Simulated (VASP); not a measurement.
# BaNaYWO6 (F-43m) in VASP: single point with LDA

Aim: the single point of BaNaYWO6 with LDA.

All numbers are computed with VASP 6.6.1; they aren't measurements. Logs are shortened: lines on timing, memory, paths and dates and some standing lists are left out, and cuts for length are marked.

## Step 1: The cell of the first run

It takes space group F-43m (No. 216, cubic). Conventional cell: a = 8.414 Å, b = 8.414 Å, c = 8.414 Å, α = 90.00°, β = 90.00°, γ = 90.00°. Na (site symmetry -43m) has 12 O at 2.98 Å and 4 Y at 3.64 Å and 4 W at 3.64 Å within 3.9 Å. Ba (site symmetry -43m) has 12 O at 2.98 Å and 4 W at 3.64 Å and 4 Y at 3.64 Å within 3.9 Å. Y (site symmetry -43m) has 6 O at 2.25 Å within 3.0 Å. W (site symmetry -43m) has 6 O at 1.96 Å within 2.6 Å. Within 2.6 Å of O (site symmetry 2mm) lie 1 W at 1.96 Å and 1 Y at 2.25 Å.

## Step 2: Single point, LDA

Input file INCAR:

```
SYSTEM = BaNaYWO6
PREC = Accurate ; ENCUT = 520
EDIFF = 1E-6 ; ISMEAR = 0
SIGMA = 0.01 ; LREAL = .FALSE.
LASPH = .TRUE. ; NELM = 60
ALGO = Normal ; ISIF = 2
LWAVE = .FALSE. ; LCHARG = .TRUE.
GGA = CA ; LELF = .TRUE.
LVHAR = .TRUE. ; NBANDS = 50
LUSENCCL = .FALSE.
```

Input file KPOINTS:

```
Automatic mesh
0
G
  4 4 4
  0 0 0
```

Input file POSCAR:

```
BaNaYWO6
1.0
    0.0000000000      4.2067825400      4.2067825400
    4.2067825400      0.0000000000      4.2067825400
    4.2067825400      4.2067825400      0.0000000000
Na Ba Y W O
1 1 1 1 6
Direct
    0.2500000000      0.2500000000      0.2500000000
    0.7500000000      0.7500000000      0.7500000000
    0.5000000000      0.5000000000      0.5000000000
    0.0000000000      0.0000000000      0.0000000000
    0.7675462000      0.2324538000      0.2324538000
    0.2324538000      0.7675462000      0.7675462000
    0.7675462000      0.7675462000      0.2324538000
    0.2324538000      0.2324538000      0.7675462000
    0.2324538000      0.7675462000      0.2324538000
    0.7675462000      0.2324538000      0.7675462000
```

Potentials or basis: VASP PAW LDA potentials, release 64 (Na_pv, Ba_sv, Y_sv, W_sv, O).

Run with:

```sh
$ cat potpaw_LDA.64/Na_pv/POTCAR potpaw_LDA.64/Ba_sv/POTCAR potpaw_LDA.64/Y_sv/POTCAR potpaw_LDA.64/W_sv/POTCAR potpaw_LDA.64/O/POTCAR > POTCAR
$ mpirun -np 1 vasp_std > vasp.out
```

OUTCAR:

```text
SYSTEM = BaNaYWO6
   PREC = Accurate
   ENCUT = 520
   EDIFF = 1E-6
   ISMEAR = 0
   LREAL = .FALSE.
   LASPH = .TRUE.
   NELM = 60
   ISIF = 2
   GGA = CA

 ion  position               nearest neighbor table
   1  0.250  0.250  0.250-
   2  0.750  0.750  0.750-   6 2.98   7 2.98  10 2.98   5 2.98   7 2.98   9 2.98   5 2.98   8 2.98
                            10 2.98   6 2.98   8 2.98   9 2.98   3 3.64   4 3.64   3 3.64   3 3.64
   3  0.500  0.500  0.500-   5 2.25   6 2.25   7 2.25   8 2.25   9 2.25  10 2.25   2 3.64   2 3.64
                             2 3.64   2 3.64
   4  0.000  0.000  0.000-   5 1.96   6 1.96   7 1.96   8 1.96   9 1.96  10 1.96   2 3.64   2 3.64
                             2 3.64   2 3.64
   5  0.768  0.232  0.232-   4 1.96   3 2.25   2 2.98   2 2.98
   6  0.232  0.768  0.768-   4 1.96   3 2.25   2 2.98   2 2.98
   7  0.768  0.768  0.232-   4 1.96   3 2.25   2 2.98   2 2.98
   8  0.232  0.232  0.768-   4 1.96   3 2.25   2 2.98   2 2.98
   9  0.232  0.768  0.232-   4 1.96   3 2.25   2 2.98   2 2.98
  10  0.768  0.232  0.768-   4 1.96   3 2.25   2 2.98   2 2.98

  LATTYP: Found a face centered cubic cell.
 ALAT       =     8.4135650800

  Lattice vectors:

 A1 = (   0.0000000000,   4.2067825400,   4.2067825400)
 A2 = (   4.2067825400,   0.0000000000,   4.2067825400)
 A3 = (   4.2067825400,   4.2067825400,   0.0000000000)

Analysis of symmetry for initial positions (statically):
=====================================================================
 Subroutine PRICEL returns:
 Original cell was already a primitive cell.

 Routine SETGRP: Setting up the symmetry group for a
 face centered cubic supercell.

 Subroutine GETGRP returns: Found 24 space group operations
 (whereof 24 operations were pure point group operations)
 out of a pool of 48 trial point group operations.

The static configuration has the point symmetry T_d .

Analysis of symmetry for dynamics (positions and initial velocities):
=====================================================================
 Subroutine PRICEL returns:
 Original cell was already a primitive cell.

 Routine SETGRP: Setting up the symmetry group for a
 face centered cubic supercell.

 Subroutine GETGRP returns: Found 24 space group operations
 (whereof 24 operations were pure point group operations)
 out of a pool of 48 trial point group operations.

The dynamic configuration has the point symmetry T_d .

 Subroutine INISYM returns: Found 24 space group operations
 (whereof 24 operations are pure point group operations),
 and found     1 'primitive' translations

----------------------------------------------------------------------------------------

                                     Primitive cell

  volume of cell :     148.8950

  direct lattice vectors                    reciprocal lattice vectors
     0.000000000  4.206782540  4.206782540    -0.118855680  0.118855680  0.118855680
     4.206782540  0.000000000  4.206782540     0.118855680 -0.118855680  0.118855680
     4.206782540  4.206782540  0.000000000     0.118855680  0.118855680 -0.118855680

  length of vectors
     5.949288922  5.949288922  5.949288922     0.205864077  0.205864077  0.205864077

  position of ions in fractional coordinates (direct lattice)
     0.250000000  0.250000000  0.250000000
     0.750000000  0.750000000  0.750000000
     0.500000000  0.500000000  0.500000000
     0.000000000  0.000000000  0.000000000
     0.767546200  0.232453800  0.232453800
     0.232453800  0.767546200  0.767546200
     0.767546200  0.767546200  0.232453800
     0.232453800  0.232453800  0.767546200
     0.232453800  0.767546200  0.232453800
     0.767546200  0.232453800  0.767546200

  ion indices of the primitive-cell ions
   primitive index   ion index
                 1           1
                 2           2
                 3           3
                 4           4
                 5           5
                 6           6
                 7           7
                 8           8
                 9           9
                10          10

----------------------------------------------------------------------------------------

 KPOINTS: Automatic mesh

Automatic generation of k-mesh.
 Grid dimensions read from file:
 generate k-points for:    4    4    4

 Generating k-lattice:

  Cartesian coordinates                     Fractional coordinates (reciprocal lattice)
    -0.029713920  0.029713920  0.029713920     0.250000000  0.000000000  0.000000000
     0.029713920 -0.029713920  0.029713920     0.000000000  0.250000000  0.000000000
     0.029713920  0.029713920 -0.029713920     0.000000000  0.000000000  0.250000000

  Length of vectors
     0.051466019  0.051466019  0.051466019

  Shift w.r.t. Gamma in fractional coordinates (k-lattice)
     0.000000000  0.000000000  0.000000000

 Subroutine IBZKPT returns following result:
 ===========================================

 Found      8 irreducible k-points:

 Following reciprocal coordinates:
            Coordinates               Weight
  0.000000  0.000000  0.000000      1.000000
  0.250000  0.000000  0.000000      8.000000
  0.500000  0.000000  0.000000      4.000000
  0.250000  0.250000  0.000000      6.000000
  0.500000  0.250000  0.000000     24.000000
 -0.250000  0.250000  0.000000     12.000000
  0.500000  0.500000  0.000000      3.000000
 -0.250000  0.500000  0.250000      6.000000
   k-points           NKPTS =      8   k-points in BZ     NKDIM =      8   number of bands    NBANDS=     50
   number of dos      NEDOS =    301   number of ions     NIONS =     10
   total plane-waves  NPLWV = 110592
   dimension x,y,z NGX =    48 NGY =   48 NGZ =   48
   dimension x,y,z NGXF=    96 NGYF=   96 NGZF=   96
   ions per type =               1   1   1   1   6
   NGX,Y,Z   is equivalent  to a cutoff of  13.41, 13.41, 13.41 a.u.
   NGXF,Y,Z  is equivalent  to a cutoff of  26.83, 26.83, 26.83 a.u.
 SYSTEM =  BaNaYWO6
   PREC   = accura    normal or accurate (medium, high low for compatibility)
   ISTART =      0    job   : 0-new  1-cont  2-samecut
   ICHARG =      2    charge: 1-file 2-atom 10-const
   ISPIN  =      1    spin polarized calculation?
   LNONCOLLINEAR =      F non collinear calculations
   LSORBIT =      F    spin-orbit coupling
   LASPH  =      T    aspherical Exc in radial PAW
   ENCUT  =  520.0 eV  38.22 Ry    6.18 a.u.  11.06 11.06 11.06*2*pi/ulx,y,z
   NELM   =     60;   NELMIN=  2; NELMDL= -5     # of ELM steps
   EDIFF  = 0.1E-05   stopping-criterion for ELM
   LREAL  =      F    real-space projection
[... 7 lines left out ...]
   TEBEG  =    0.0;   TEEND  =   0.0 temperature during run
   PSTRESS=    0.0 pullay stress
   NELECT =      78.0000    total number of electrons
   NUPDOWN=      -1.0000    fix difference up-down
   EMIN   =  10.00;   EMAX   =-10.00  energy-range for DOS
   EFERMI =   0.00;   METHOD = LEGACY
   ISMEAR =     0;   SIGMA  =   0.01  broadening in eV -4-tet -1-fermi 0-gaus
   EFERMI_NEDOS =   21; number of points for ismear=-14 and -15
   IALGO  =     38    algorithm
   IMIX   =      4    mixing-type and parameters
     AMIX     =   0.40;   BMIX     =  1.00
     AMIX_MAG =   1.60;   BMIX_MAG =  1.00
  volume/ion in A,a.u.               =      14.89       100.48
  Fermi-wavevector in a.u.,A,eV,Ry     =   1.319713  2.493897 23.696499  1.741644
  Thomas-Fermi vector in A             =   2.449592
   LORBIT       =      0    0 simple, 1 ext, 2 COOP (PROOUT), +10 PAW based schemes
   GGA     = CA    functional components
   LHFCALC =     F    Hartree Fock is set to
   AEXX    =    0.0000 exact exchange contribution
   IVDW    =     0    specifies the selected vdW correction
   LEPSILON=     F    determine dielectric tensor
   LRPA    =     F    only Hartree local field effects (RPA)
 non-spin polarized calculation
 Gauss-broadening in eV      SIGMA  =   0.01
  energy-cutoff  :      520.00
  volume of cell :      148.90
 maximum number of plane-waves:      4020
 NGX is ok and might be reduce to    48
   NGX = 23   NGY = 23   NGZ = 23

 number of electron      77.9999995 magnetization

 Free energy of the ion-electron system (eV)
  ---------------------------------------------------
  ext. energy  EPLUGINS =         0.00000000
  ---------------------------------------------------
  free energy    TOTEN  =       -86.41222268 eV

  energy without entropy =      -86.41222268  energy(sigma->0) =      -86.41222268

 E-fermi :   1.8818     XC(G=0): -10.6050

 val. band max:        1.7310480565   @ k =   0.0000   0.0000   0.0000
 cond. band min:       4.0042922214   @ k =   0.5000   0.5000   0.0000
 fundamental gap:      2.2732441648
 Fermi energy:         1.8818143039

 k-point     1 :       0.0000    0.0000    0.0000
  band No.  band energies     occupation
      1     -72.4081      2.00000
      2     -37.7923      2.00000
      3     -36.8235      2.00000
      4     -36.8235      2.00000
      5     -36.8235      2.00000
      6     -23.6158      2.00000
[... 42 lines left out ...]
     49       8.7652      0.00000
     50       8.7961      0.00000

 k-point     2 :       0.2500    0.0000    0.0000
  band No.  band energies     occupation
      1     -72.4081      2.00000
      2     -37.7923      2.00000
      3     -36.8235      2.00000
      4     -36.8235      2.00000
      5     -36.8234      2.00000
      6     -23.6133      2.00000
[... 42 lines left out ...]
     49       8.9885      0.00000
     50       9.3233      0.00000

 k-point     3 :       0.5000    0.0000    0.0000
  band No.  band energies     occupation
      1     -72.4081      2.00000
      2     -37.7923      2.00000
      3     -36.8235      2.00000
      4     -36.8235      2.00000
      5     -36.8234      2.00000
      6     -23.6109      2.00000
[... 254 lines left out ...]
     49       8.9170      0.00000
     50       8.9950      0.00000

 k-point     8 :      -0.2500    0.5000    0.2500
  band No.  band energies     occupation
      1     -72.4081      2.00000
      2     -37.7922      2.00000
      3     -36.8236      2.00000
      4     -36.8235      2.00000
      5     -36.8234      2.00000
      6     -23.6091      2.00000
[... 42 lines left out ...]
     49       9.2080      0.00000
     50       9.7517      0.00000

------------------------ aborting loop because EDIFF is reached ----------------------------------------

  FORCE on cell =-STRESS in cart. coord.  units (eV):
  Direction    XX          YY          ZZ          XY          YZ          ZX
  --------------------------------------------------------------------------------------
  -------------------------------------------------------------------------------------
  Total       -9.4926005     -9.4926005     -9.4926005      0.0000000     -0.0000000     -0.0000000
  in kB     -102.1446450   -102.1446450   -102.1446450      0.0000000     -0.0000000     -0.0000000
  external PRESSURE =    -102.1446450 kB  Pullay stress =       0.0000000 kB

 VOLUME and BASIS-vectors are now :
 -----------------------------------------------------------------------------
  energy-cutoff  :      520.00
  volume of cell :      148.90
      direct lattice vectors                 reciprocal lattice vectors
     0.000000000  4.206782540  4.206782540    -0.118855680  0.118855680  0.118855680
     4.206782540  0.000000000  4.206782540     0.118855680 -0.118855680  0.118855680
     4.206782540  4.206782540  0.000000000     0.118855680  0.118855680 -0.118855680

 POSITION                                       TOTAL-FORCE (eV/Angst)
 -----------------------------------------------------------------------------------
      2.10339      2.10339      2.10339         0.000000      0.000000      0.000000
      6.31017      6.31017      6.31017         0.000000      0.000000      0.000000
      4.20678      4.20678      4.20678         0.000000      0.000000      0.000000
      0.00000      0.00000      0.00000         0.000000      0.000000      0.000000
      1.95577      4.20678      4.20678        -0.530566      0.000000      0.000000
      6.45780      4.20678      4.20678         0.530566      0.000000      0.000000
      4.20678      4.20678      6.45780         0.000000      0.000000      0.530566
      4.20678      4.20678      1.95577         0.000000      0.000000     -0.530566
      4.20678      1.95577      4.20678         0.000000     -0.530566      0.000000
      4.20678      6.45780      4.20678         0.000000      0.530566      0.000000
 -----------------------------------------------------------------------------------
    total drift:                               -0.000001     -0.000001     -0.000001

  FREE ENERGIE OF THE ION-ELECTRON SYSTEM (eV)
  ---------------------------------------------------
  free  energy   TOTEN  =       -86.4122226787 eV

  energy  without entropy=      -86.4122226787  energy(sigma->0) =      -86.41222268
```

It used 41 s of CPU time on 1 × NVIDIA H100 80GB with 1 thread of AMD EPYC 7R13 Processor (Zen 3), on a shared host.

What came out:

| Quantity | Value |
| --- | --- |
| Free energy | -86.4122 eV |
| Pressure | -10.2 GPa |
| Largest force | 0.531 eV/Å |
| Band gap on the k mesh | 2.27 eV, indirect (least direct gap 2.31 eV) |

Forces in eV/Å, atoms in the order of the input:
```
Na   0.000  0.000  0.000
Ba   0.000  0.000  0.000
Y    0.000  0.000  0.000
W    0.000  0.000  0.000
O   -0.531  0.000  0.000
O    0.531  0.000  0.000
O    0.000  0.000  0.531
O    0.000  0.000 -0.531
O    0.000 -0.531  0.000
O    0.000  0.531  0.000
```

Caveat: spin-orbit coupling is left out, which moves the levels of the heavy elements.
